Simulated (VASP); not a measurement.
```yaml
crystal:
  lattice:
    - [-1.40200, 1.40200, 1.40200]
    - [1.40200, -1.40200, 1.40200]
    - [1.40200, 1.40200, -1.40200]
  atoms:
    - { symbol: Fe, position: [0.00000, 0.00000, 0.00000], spin: 2.1 }
```

Computed with TPSS meta-GGA, VASP's PBE PAW potentials (set 64) (plane waves; VASP). Settings: 520 eV cut-off, 18×18×18 Γ-centred mesh, first-order Methfessel-Paxton smearing of 0.10 eV, potentials Fe.

Problem. Give the energy at these volumes per atom, relative to the lowest: 10.34, 10.67, 11.00, 11.33, 11.66 Å³.

Solution. 32.5, 8.3, 0.0, 5.5, 23.6 meV/atom. A third-order Birch-Murnaghan fit gives B0 = 225 GPa and B0′ = 2.9.

Measured: bulk modulus 174 GPa at 0 K (computed value off by +29.3 %), as given by H. Levämäki et al., Physical Review B (2014), arXiv:1402.3671 [corrected for temperature and zero-point phonon effects]; a 2.853 Å at 0 K (computed value off by -1.7 %), as given by Daniel Mejia-Rodriguez et al., Physical Review B (2018), arXiv:1807.09216 [static lattice: zero-point anharmonic expansion removed].

The compound is Fe in the bcc structure. It was relaxed first, which changed the volume by -7 %.
